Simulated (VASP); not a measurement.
**Band-edge properties of GaN (Fm-3m)**

Aim: the gap of GaN, the masses at its band edges and their response to strain. The start is a computed cell from the Materials Project.

Method: LDA; plane waves and PAW (Ga_d, N), in the first sound run; inputs show where later runs differ, in VASP 6.6.1.

## 1. Starting point

It takes space group Fm-3m (No. 225, cubic). The conventional cell has a = 4.270 Å, b = 4.270 Å, c = 4.270 Å, α = 90.00°, β = 90.00°, γ = 90.00°. Ga has 6 N at 2.14 Å nearest. Nearest to N lie 6 Ga at 2.14 Å. Farther neighbours and most contacts between anions are not listed.

Coordinates:

```cif
data_structure
_symmetry_space_group_name_H-M 'Fm-3m'
_symmetry_Int_Tables_number 225
_cell_length_a 4.2705
_cell_length_b 4.2705
_cell_length_c 4.2705
_cell_angle_alpha 90.000
_cell_angle_beta 90.000
_cell_angle_gamma 90.000
_cell_volume 77.88
loop_
_atom_site_label
_atom_site_type_symbol
_atom_site_symmetry_multiplicity
_atom_site_Wyckoff_symbol
_atom_site_fract_x
_atom_site_fract_y
_atom_site_fract_z
_atom_site_occupancy
Ga1 Ga 4 a 0.00000 0.00000 0.00000 1
N1 N 4 b 0.50000 0.00000 0.00000 1
```

## 2. Relaxation of the atoms

The cell is kept as given; the atoms are relaxed first, so that no residual force shifts the band edges.

INCAR reads:

```
SYSTEM = GaN
PREC = Accurate
ENCUT = 520
EDIFF = 1E-06
NELM = 100
ISMEAR = 0
SIGMA = 0.02
LREAL = .FALSE.
ALGO = Normal
GGA = CA
NBANDS = 15
LORBIT = 11
LWAVE = .FALSE.
LCHARG = .FALSE.
KPAR = 4
IBRION = 2
NSW = 40
ISIF = 2
EDIFFG = -0.005
```

POSCAR reads:

```
GaN
1.0
    0.0000000000      2.1352350000      2.1352350000
    2.1352350000      0.0000000000      2.1352350000
    2.1352350000      2.1352350000      0.0000000000
Ga N
1 1
Direct
    0.0000000000      0.0000000000      0.0000000000
    0.5000000000      0.5000000000      0.5000000000
```

KPOINTS reads:

```
Automatic mesh
0
Gamma
12 12 12
0 0 0
```

Potentials, in the order of the species: Ga_d and N (LDA family, release 64).

The run is started by

```console
$ mpirun -np 4 vasp_std
```

Log:

```text
[banner, memory and clock lines left out]
running    4 mpi-ranks, on    1 nodes
 distrk:  each k-point on    1 cores,    4 groups
 distr:  one band on    1 cores,    1 groups

 POSCAR found type information on POSCAR GaN
 POSCAR found :  2 types and       2 ions
 LDA part: xc-table for (Slater(with rela. corr.)+CA(PZ))
 , standard interpolation
 POSCAR, INCAR and KPOINTS ok, starting setup
 FFT: planning ... GRIDC
 FFT: planning ... GRID_SOFT
 FFT: planning ... GRID
 WAVECAR not read
 entering main loop
       N       E                     dE             d eps       ncg     rms          rms(c)
DAV:   1     0.743196602844E+02    0.74320E+02   -0.93579E+03  2448   0.222E+03
DAV:   2    -0.997291195155E+01   -0.84293E+02   -0.78297E+02  2468   0.328E+02
DAV:   3    -0.147655349455E+02   -0.47926E+01   -0.47715E+01  2356   0.663E+01
DAV:   4    -0.148099630742E+02   -0.44428E-01   -0.44415E-01  2739   0.666E+00
DAV:   5    -0.148104601822E+02   -0.49711E-03   -0.49710E-03  2525   0.666E-01    0.704E+00
DAV:   6    -0.130976723951E+02    0.17128E+01   -0.47100E+00  3032   0.420E+01    0.242E+00
DAV:   7    -0.130646600777E+02    0.33012E-01   -0.18361E-01  2461   0.531E+00    0.147E+00
DAV:   8    -0.130403274421E+02    0.24333E-01   -0.49459E-02  2521   0.225E+00    0.522E-01
DAV:   9    -0.130387049769E+02    0.16225E-02   -0.60777E-03  2700   0.146E+00    0.136E-01
DAV:  10    -0.130386515246E+02    0.53452E-04   -0.55102E-04  2539   0.239E-01    0.582E-02
DAV:  11    -0.130386453714E+02    0.61532E-05   -0.24309E-05  2655   0.530E-02    0.479E-03
DAV:  12    -0.130386455352E+02   -0.16379E-06   -0.13853E-06  2245   0.174E-02
   1 F= -.13038646E+02 E0= -.13038646E+02  d E =-.130386E+02
 curvature:   0.00 expect dE= 0.000E+00 dE for cont linesearch  0.000E+00
 trial: gam= 0.00000 g(F)=  0.416E-59 g(S)=  0.000E+00 ort = 0.000E+00 (trialstep = 0.100E+01)
 search vector abs. value=  0.100E-09
 reached required accuracy - stopping structural energy minimisation
```

The job ended after 3.2 s (4 MPI ranks of Intel Xeon Platinum 8488C (Sapphire Rapids), shared host; peak memory 0.52 GiB; 9.9 s of CPU time).

Lines that name or quote the potential files are left out of all logs, and their timing lines are given in words.

Parts of OUTCAR (step 2):

```text
ion  position               nearest neighbor table
   1  0.000  0.000  0.000-   2 2.14   2 2.14   2 2.14   2 2.14   2 2.14   2 2.14
   2  0.500  0.500  0.500-   1 2.14   1 2.14   1 2.14   1 2.14   1 2.14   1 2.14

  LATTYP: Found a face centered cubic cell.
 ALAT       =     4.2704700000

 Subroutine GETGRP returns: Found 48 space group operations
 (whereof 48 operations were pure point group operations)

The static configuration has the point symmetry O_h .

 Found     72 irreducible k-points:

   k-points           NKPTS =     72   k-points in BZ     NKDIM =     72   number of bands    NBANDS=     15

   dimension x,y,z NGX =    24 NGY =   24 NGZ =   24
   dimension x,y,z NGXF=    48 NGYF=   48 NGZF=   48

   ENCUT  =  520.0 eV  38.22 Ry    6.18 a.u.   5.61  5.61  5.61*2*pi/ulx,y,z

   NELECT =      18.0000    total number of electrons

 k-points in reciprocal lattice and weights: Automatic mesh
   0.00000000  0.00000000  0.00000000       0.001
   0.08333333  0.00000000  0.00000000       0.005
   0.16666667  0.00000000  0.00000000       0.005
   0.25000000  0.00000000  0.00000000       0.005
   0.33333333  0.00000000  0.00000000       0.005
   0.41666667  0.00000000  0.00000000       0.005
   0.50000000  0.00000000  0.00000000       0.002
   0.08333333  0.08333333  0.00000000       0.003
   0.16666667  0.08333333  0.00000000       0.014
[...]
-0.33333333  0.50000000  0.16666667       0.007
  -0.25000000  0.50000000  0.25000000       0.003

 average (electrostatic) potential at core
       1 -63.2799       2 -59.9008

 E-fermi :   7.3973

 k-point     1 :       0.0000    0.0000    0.0000
  band No.  band energies     occupation
    ...
      5      -6.7240      2.00000
      6      -6.7240      2.00000
      7       6.7977      2.00000
      8       6.7977      2.00000
      9       6.7977      2.00000
     10       9.2449      0.00000
     11      21.7661      0.00000
     12      21.7661      0.00000
     13      21.7661      0.00000
     14      22.3818      0.00000
    ...

 k-point     2 :       0.0833    0.0000    0.0000
  band No.  band energies     occupation
    ...
      5      -6.7326      2.00000
      6      -6.7326      2.00000
      7       5.9014      2.00000
      8       6.8117      2.00000
      9       6.8117      2.00000
     10       9.9901      0.00000
     11      19.7132      0.00000
     12      21.0058      0.00000
     13      21.0058      0.00000
     14      22.5463      0.00000
    ...

 k-point     3 :       0.1667    0.0000    0.0000
  band No.  band energies     occupation
    ...
      5      -6.7329      2.00000
      6      -6.7329      2.00000
      7       4.2881      2.00000
      8       6.8546      2.00000
      9       6.8546      2.00000
     10      11.1098      0.00000
     11      17.7831      0.00000
     12      19.5690      0.00000
     13      19.5690      0.00000
     14      22.3622      0.00000
    ...

  Total       -1.5263601     -1.5263601     -1.5263601      0.0000000      0.0000000      0.0000000
  in kB     -125.6031563   -125.6031563   -125.6031563      0.0000000      0.0000000      0.0000000
  external PRESSURE =    -125.6031563 kB  Pullay stress =       0.0000000 kB

  energy-cutoff  :      520.00
  volume of cell :       19.47
      direct lattice vectors                 reciprocal lattice vectors
     0.000000000  2.135235000  2.135235000    -0.234166263  0.234166263  0.234166263
     2.135235000  0.000000000  2.135235000     0.234166263 -0.234166263  0.234166263
     2.135235000  2.135235000  0.000000000     0.234166263  0.234166263 -0.234166263

 POSITION                                       TOTAL-FORCE (eV/Angst)
 -----------------------------------------------------------------------------------
      0.00000      0.00000      0.00000         0.000000      0.000000      0.000000
      2.13524      2.13524      2.13524        -0.000000     -0.000000     -0.000000
 -----------------------------------------------------------------------------------
    total drift:                                0.000000     -0.000000     -0.000000

  FREE ENERGIE OF THE ION-ELECTRON SYSTEM (eV)
  ---------------------------------------------------
  free  energy   TOTEN  =       -13.0386455352 eV

  energy  without entropy=      -13.0386455352  energy(sigma->0) =      -13.03864554

 reached required accuracy - stopping structural energy minimisation

 total charge
# of ion       s       p       d       tot
------------------------------------------
    1        0.728   0.722  10.175  11.625
    2        1.229   2.432   0.000   3.661
--------------------------------------------------
tot          1.957   3.154  10.175  15.286

[... 3 further parts left out ...]
```

CONTCAR:

```
GaN
   1.00000000000000
     0.0000000000000000    2.1352350000000002    2.1352350000000002
     2.1352350000000002    0.0000000000000000    2.1352350000000002
     2.1352350000000002    2.1352350000000002    0.0000000000000000
  Ga              N
     1     1
Direct
     0.0000000000000000    0.0000000000000000    0.0000000000000000
     0.5000000000000000    0.5000000000000000    0.5000000000000000
```

The gap is read on the k-mesh alone, so it is an upper bound where the band edges lie off the mesh. The run keeps the 48 symmetry operations of its start, so it cannot find a distortion of lower symmetry.

The forces vanish from the start, and no atom moves.

This step gave:

| Item | Value |
| --- | --- |
| SCF cycles | 12 |
| electrons | 18 |
| bands | 15 |
| irreducible k-points | 72 |
| symmetry operations | 48 |
| free energy (TOTEN) | -13.04 eV |
| Fermi energy | 7.397 eV |
| pressure | -12.56 GPa |
| metallic | no |
| valence top at k | -0.1667, 0.1667, 0 |
| conduction bottom at k | 0.5, 0.5, 0 |
| least direct gap at k | 0, 0, 0 |
| gap on the k-mesh | 0.2154 eV |
| least direct gap on the k-mesh | 2.447 eV |

## 3. Bands on a dense mesh

A dense even mesh and a path are solved together, since either alone can miss a band edge.

Changes to INCAR since step 2:

```diff
@@ -10,3 +10,3 @@
 GGA = CA
-NBANDS = 15
+NBANDS = 21
 LORBIT = 11
@@ -15,5 +15,2 @@
 KPAR = 4
-IBRION = 2
-NSW = 40
 ISIF = 2
-EDIFFG = -0.005
```

POSCAR is that of step 2.

KPOINTS reads:

```
Automatic mesh
0
Gamma
16 16 16
0 0 0
```

KPOINTS_OPT reads:

```
Line mode
24
Line-mode
Reciprocal
  0.00000000   0.00000000   0.00000000 GAMMA
  0.50000000   0.00000000   0.50000000 X

  0.50000000   0.00000000   0.50000000 X
  0.50000000   0.25000000   0.75000000 W

  0.50000000   0.25000000   0.75000000 W
  0.37500000   0.37500000   0.75000000 K

  0.37500000   0.37500000   0.75000000 K
  0.00000000   0.00000000   0.00000000 GAMMA

  0.00000000   0.00000000   0.00000000 GAMMA
  0.50000000   0.50000000   0.50000000 L

  0.50000000   0.50000000   0.50000000 L
  0.62500000   0.25000000   0.62500000 U

  0.62500000   0.25000000   0.62500000 U
  0.50000000   0.25000000   0.75000000 W

  0.50000000   0.25000000   0.75000000 W
  0.50000000   0.50000000   0.50000000 L

  0.50000000   0.50000000   0.50000000 L
  0.37500000   0.37500000   0.75000000 K

  0.62500000   0.25000000   0.62500000 U
  0.50000000   0.00000000   0.50000000 X
```

The run is started by

```console
$ mpirun -np 4 vasp_std
```

Log:

```text
[... set-up lines as in an earlier step ...]
 entering main loop
       N       E                     dE             d eps       ncg     rms          rms(c)
DAV:   1     0.972654505474E+02    0.97265E+02   -0.83025E+03  7485   0.160E+03
DAV:   2    -0.687811483755E+01   -0.10414E+03   -0.94362E+02  6329   0.321E+02
DAV:   3    -0.147260829304E+02   -0.78480E+01   -0.77614E+01  7055   0.641E+01
DAV:   4    -0.148099564024E+02   -0.83873E-01   -0.83846E-01  6898   0.684E+00
DAV:   5    -0.148104692234E+02   -0.51282E-03   -0.51281E-03  7265   0.535E-01    0.704E+00
DAV:   6    -0.130963236062E+02    0.17141E+01   -0.30276E+00  8953   0.300E+01    0.239E+00
DAV:   7    -0.130655744420E+02    0.30749E-01   -0.17548E-01  6642   0.386E+00    0.149E+00
DAV:   8    -0.130412979027E+02    0.24277E-01   -0.49277E-02  7289   0.168E+00    0.636E-01
DAV:   9    -0.130387540250E+02    0.25439E-02   -0.54692E-03  6803   0.969E-01    0.150E-01
DAV:  10    -0.130387205989E+02    0.33426E-04   -0.48305E-04  7177   0.145E-01    0.113E-01
DAV:  11    -0.130387077153E+02    0.12884E-04   -0.18314E-05  7184   0.332E-02    0.202E-02
DAV:  12    -0.130387076506E+02    0.64669E-07   -0.20714E-07  5503   0.408E-03
   1 F= -.13038708E+02 E0= -.13038708E+02  d E =-.174136E-16
 Start KPOINTS_OPT (optional k-point list driver)
k-point batch [1-145\240]
       N       E                     dE             ncg
DAV:   1     0.816731933829E+04   -0.86066E+05     7498
DAV:   2    -0.712549909250E+04   -0.15293E+05     6305
DAV:   3    -0.826980046681E+04   -0.11443E+04     7112
DAV:   4    -0.828172047097E+04   -0.11920E+02     6937
DAV:   5    -0.828178789148E+04   -0.67421E-01     7074
DAV:   6    -0.828178916826E+04   -0.12768E-02     7307
DAV:   7    -0.828178919960E+04   -0.31345E-04     7073
DAV:   8    -0.828178920046E+04   -0.85493E-06     5381
k-point batch [146-240\240]
       N       E                     dE             ncg
DAV:   1     0.341604513633E+05   -0.75452E+05     4910
DAV:   2     0.242834916095E+05   -0.98770E+04     4135
DAV:   3     0.235439500440E+05   -0.73954E+03     4747
DAV:   4     0.235361309804E+05   -0.78191E+01     4620
DAV:   5     0.235360858109E+05   -0.45170E-01     4812
DAV:   6     0.235360849279E+05   -0.88298E-03     4743
DAV:   7     0.235360849042E+05   -0.23730E-04     4839
DAV:   8     0.235360849036E+05   -0.56917E-06     3630
```

Run time: 12 s. Hardware: 4 MPI ranks; peak memory 0.78 GiB; 46 s of CPU time.

From OUTCAR (step 3):

```text
The static configuration has the point symmetry O_h .

 Found    145 irreducible k-points:

   k-points           NKPTS =    145   k-points in BZ     NKDIM =    145   number of bands    NBANDS=     21

   NELECT =      18.0000    total number of electrons

 E-fermi :   7.4111

 k-point     1 :       0.0000    0.0000    0.0000
  band No.  band energies     occupation
    ...
      5      -6.7242      2.00000
      6      -6.7242      2.00000
      7       6.7972      2.00000
      8       6.7972      2.00000
      9       6.7972      2.00000
     10       9.2445      0.00000
     11      21.7661      0.00000
     12      21.7661      0.00000
     13      21.7661      0.00000
     14      22.3818      0.00000
    ...

 k-point     2 :       0.0625    0.0000    0.0000
  band No.  band energies     occupation
    ...
      5      -6.7294      2.00000
      6      -6.7294      2.00000
      7       6.2419      2.00000
      8       6.8050      2.00000
      9       6.8050      2.00000
     10       9.7157      0.00000
     11      20.2785      0.00000
     12      21.3025      0.00000
     13      21.3025      0.00000
     14      22.5727      0.00000
    ...

  Total       -1.5148747     -1.5148747     -1.5148747     -0.0000000      0.0000000     -0.0000000
  in kB     -124.6580292   -124.6580292   -124.6580292     -0.0000000      0.0000000     -0.0000000
  external PRESSURE =    -124.6580292 kB  Pullay stress =       0.0000000 kB

 POSITION                                       TOTAL-FORCE (eV/Angst)
 -----------------------------------------------------------------------------------
      0.00000      0.00000      0.00000         0.000000      0.000000      0.000000
      2.13524      2.13524      2.13524         0.000000     -0.000000      0.000000
 -----------------------------------------------------------------------------------
    total drift:                                0.000000     -0.000000     -0.000000

  FREE ENERGIE OF THE ION-ELECTRON SYSTEM (eV)
  ---------------------------------------------------
  free  energy   TOTEN  =       -13.0387076506 eV

  energy  without entropy=      -13.0387076506  energy(sigma->0) =      -13.03870765

[... 7 parts as in an earlier step ...]

[... 6 further parts left out ...]
```

Numbers from this step:

```
bands                             : 21
irreducible k-points              : 145
Fermi energy                      : 7.411 eV
pressure                          : -12.47 GPa
least gap on mesh and path        : 0.2124 eV
least direct gap on mesh and path : 2.447 eV
valence top at k                  : 0.1793, 0.1793, 0.3587
```

Electronic bands along the path, in eV, zero at the valence-band top; v1 is the highest filled band, c1 the lowest empty one:

| point | v3 | v2 | v1 | c1 | c2 |
| --- | --- | --- | --- | --- | --- |
| Γ | -0.51 | -0.51 | -0.51 | 1.94 | 14.46 |
| 0.48 of the way | -3.59 | -1.69 | -1.69 | 4.43 | 8.65 |
| X | -6.95 | -2.97 | -2.97 | 0.21 | 7.72 |
| 0.48 of the way | -6.51 | -3.98 | -3.67 | 2.19 | 8.49 |
| W | -5.22 | -5.22 | -4.66 | 4.73 | 9.44 |
| 0.48 of the way | -5.79 | -5.49 | -3.29 | 3.92 | 8.95 |
| K | -6.01 | -5.71 | -2.08 | 2.83 | 8.69 |
| 0.48 of the way | -5.14 | -2.56 | -0.03 | 6.06 | 7.75 |
| Γ | -0.51 | -0.51 | -0.51 | 1.94 | 14.46 |
| 0.48 of the way | -4.52 | -0.39 | -0.39 | 4.51 | 9.37 |
| L | -8.19 | -0.18 | -0.18 | 4.52 | 8.71 |
| 0.48 of the way | -7.66 | -2.55 | -0.91 | 5.10 | 6.97 |
| U | -6.01 | -5.71 | -2.08 | 2.83 | 8.69 |
| 0.48 of the way | -5.82 | -5.53 | -3.13 | 3.79 | 8.91 |
| W | -5.22 | -5.22 | -4.66 | 4.73 | 9.44 |
| 0.52 of the way | -7.48 | -2.88 | -1.47 | 5.50 | 6.70 |
| L | -8.19 | -0.18 | -0.18 | 4.52 | 8.71 |
| 0.52 of the way | -7.56 | -2.86 | -1.01 | 4.88 | 7.19 |
| K | -6.01 | -5.71 | -2.08 | 2.83 | 8.69 |
| jump to U | -6.01 | -5.71 | -2.08 | 2.83 | 8.69 |
| 0.48 of the way | -6.69 | -4.21 | -2.71 | 1.35 | 8.18 |
| X | -6.95 | -2.97 | -2.97 | 0.21 | 7.72 |

Of the projections kept (Ga, N), the largest for each band there; the rest of the weight can lie on other orbitals:

| point | v3 | v2 | v1 | c1 | c2 |
| --- | --- | --- | --- | --- | --- |
| Γ | N 0.88 | N 0.88 | N 0.88 | N 0.52 | Ga 1.00 |
| X | N 0.52 | N 0.70 | N 0.70 | Ga 0.90 | Ga 1.00 |
| W | N 0.56 | N 0.56 | Ga 0.65 | Ga 0.54 | Ga 0.88 |
| K | N 0.53 | Ga 0.61 | N 0.71 | Ga 0.79 | N 0.55 |
| Γ | N 0.88 | N 0.88 | N 0.88 | N 0.52 | Ga 1.00 |
| L | Ga 0.69 | N 0.83 | N 0.83 | Ga 0.62 | Ga 1.00 |

The electronic bands as a text plot (rows in eV, shown from -8.0 to 6.2 only):

```
    5.9 |                    +                        +
    5.3 |                  +  +            ++       ++ +  +
    4.7 |   +        ++               +++++       ++    ++ +
    4.1 |  + +         +  +    +     +       +   +          +
    3.5 |           +    +      +   +         + +
    2.9 | +             +                      +             +
    2.3 |+    +                  + +                          +
    1.7 |      +   +              +
    1.1 |                                                      +
    0.6 |       + +                                             +
    0.0 |        +          *****      ****             **
   -0.6 |**                *    *******    **         ** **
   -1.2 | ***             *    *   *       * *       *     *
   -1.8 |    *           *    *               **      *   * **
   -2.4 |  *  **        *    *  *   *       *       *         *
   -3.0 |   *   ***            *                *    *     *   **
   -3.6 |          *   *    *        *       *     *
   -4.2 |    *      *      *  *                  *  *       *  *
   -4.8 |     *      **               *       *   **
   -5.3 |      *     ***  *  *                  ***          **
   -5.9 |           *  ***  *                  **  *         *
   -6.5 |       *  *      **           *      *               **
   -7.1 |        **                     *    *      *       *   *
   -7.7 |                                  **        **   **
         Γ       X    W  K        Γ      L     U  W     L   K|U X
```

At -12.5 GPa the cell is away from the equilibrium volume of this level: left free, it would shrink.

(Continued in part 2 of 8.)

[Lines on the potential files, build, host, timing and source positions are cut from VASP's logs without a mark.]

[Logs are printed without paths, hosts, clocks, repeated set-up lines and the standing remarks that a program may print on its own settings, such as how far it seeks lower states.]

[Hosts, paths, dates, database ids (printed as entryN), source tags and the programs' standing remarks are cut or masked in the printed files.]

[In band tables of VASP the shares of atoms and orbitals are scaled to a sum of 1 inside the atoms' spheres.]

[Gaps and slopes under strain along one axis are those of the sampled path and mesh points; where strain splits equal valleys, another of them can be the edge.]
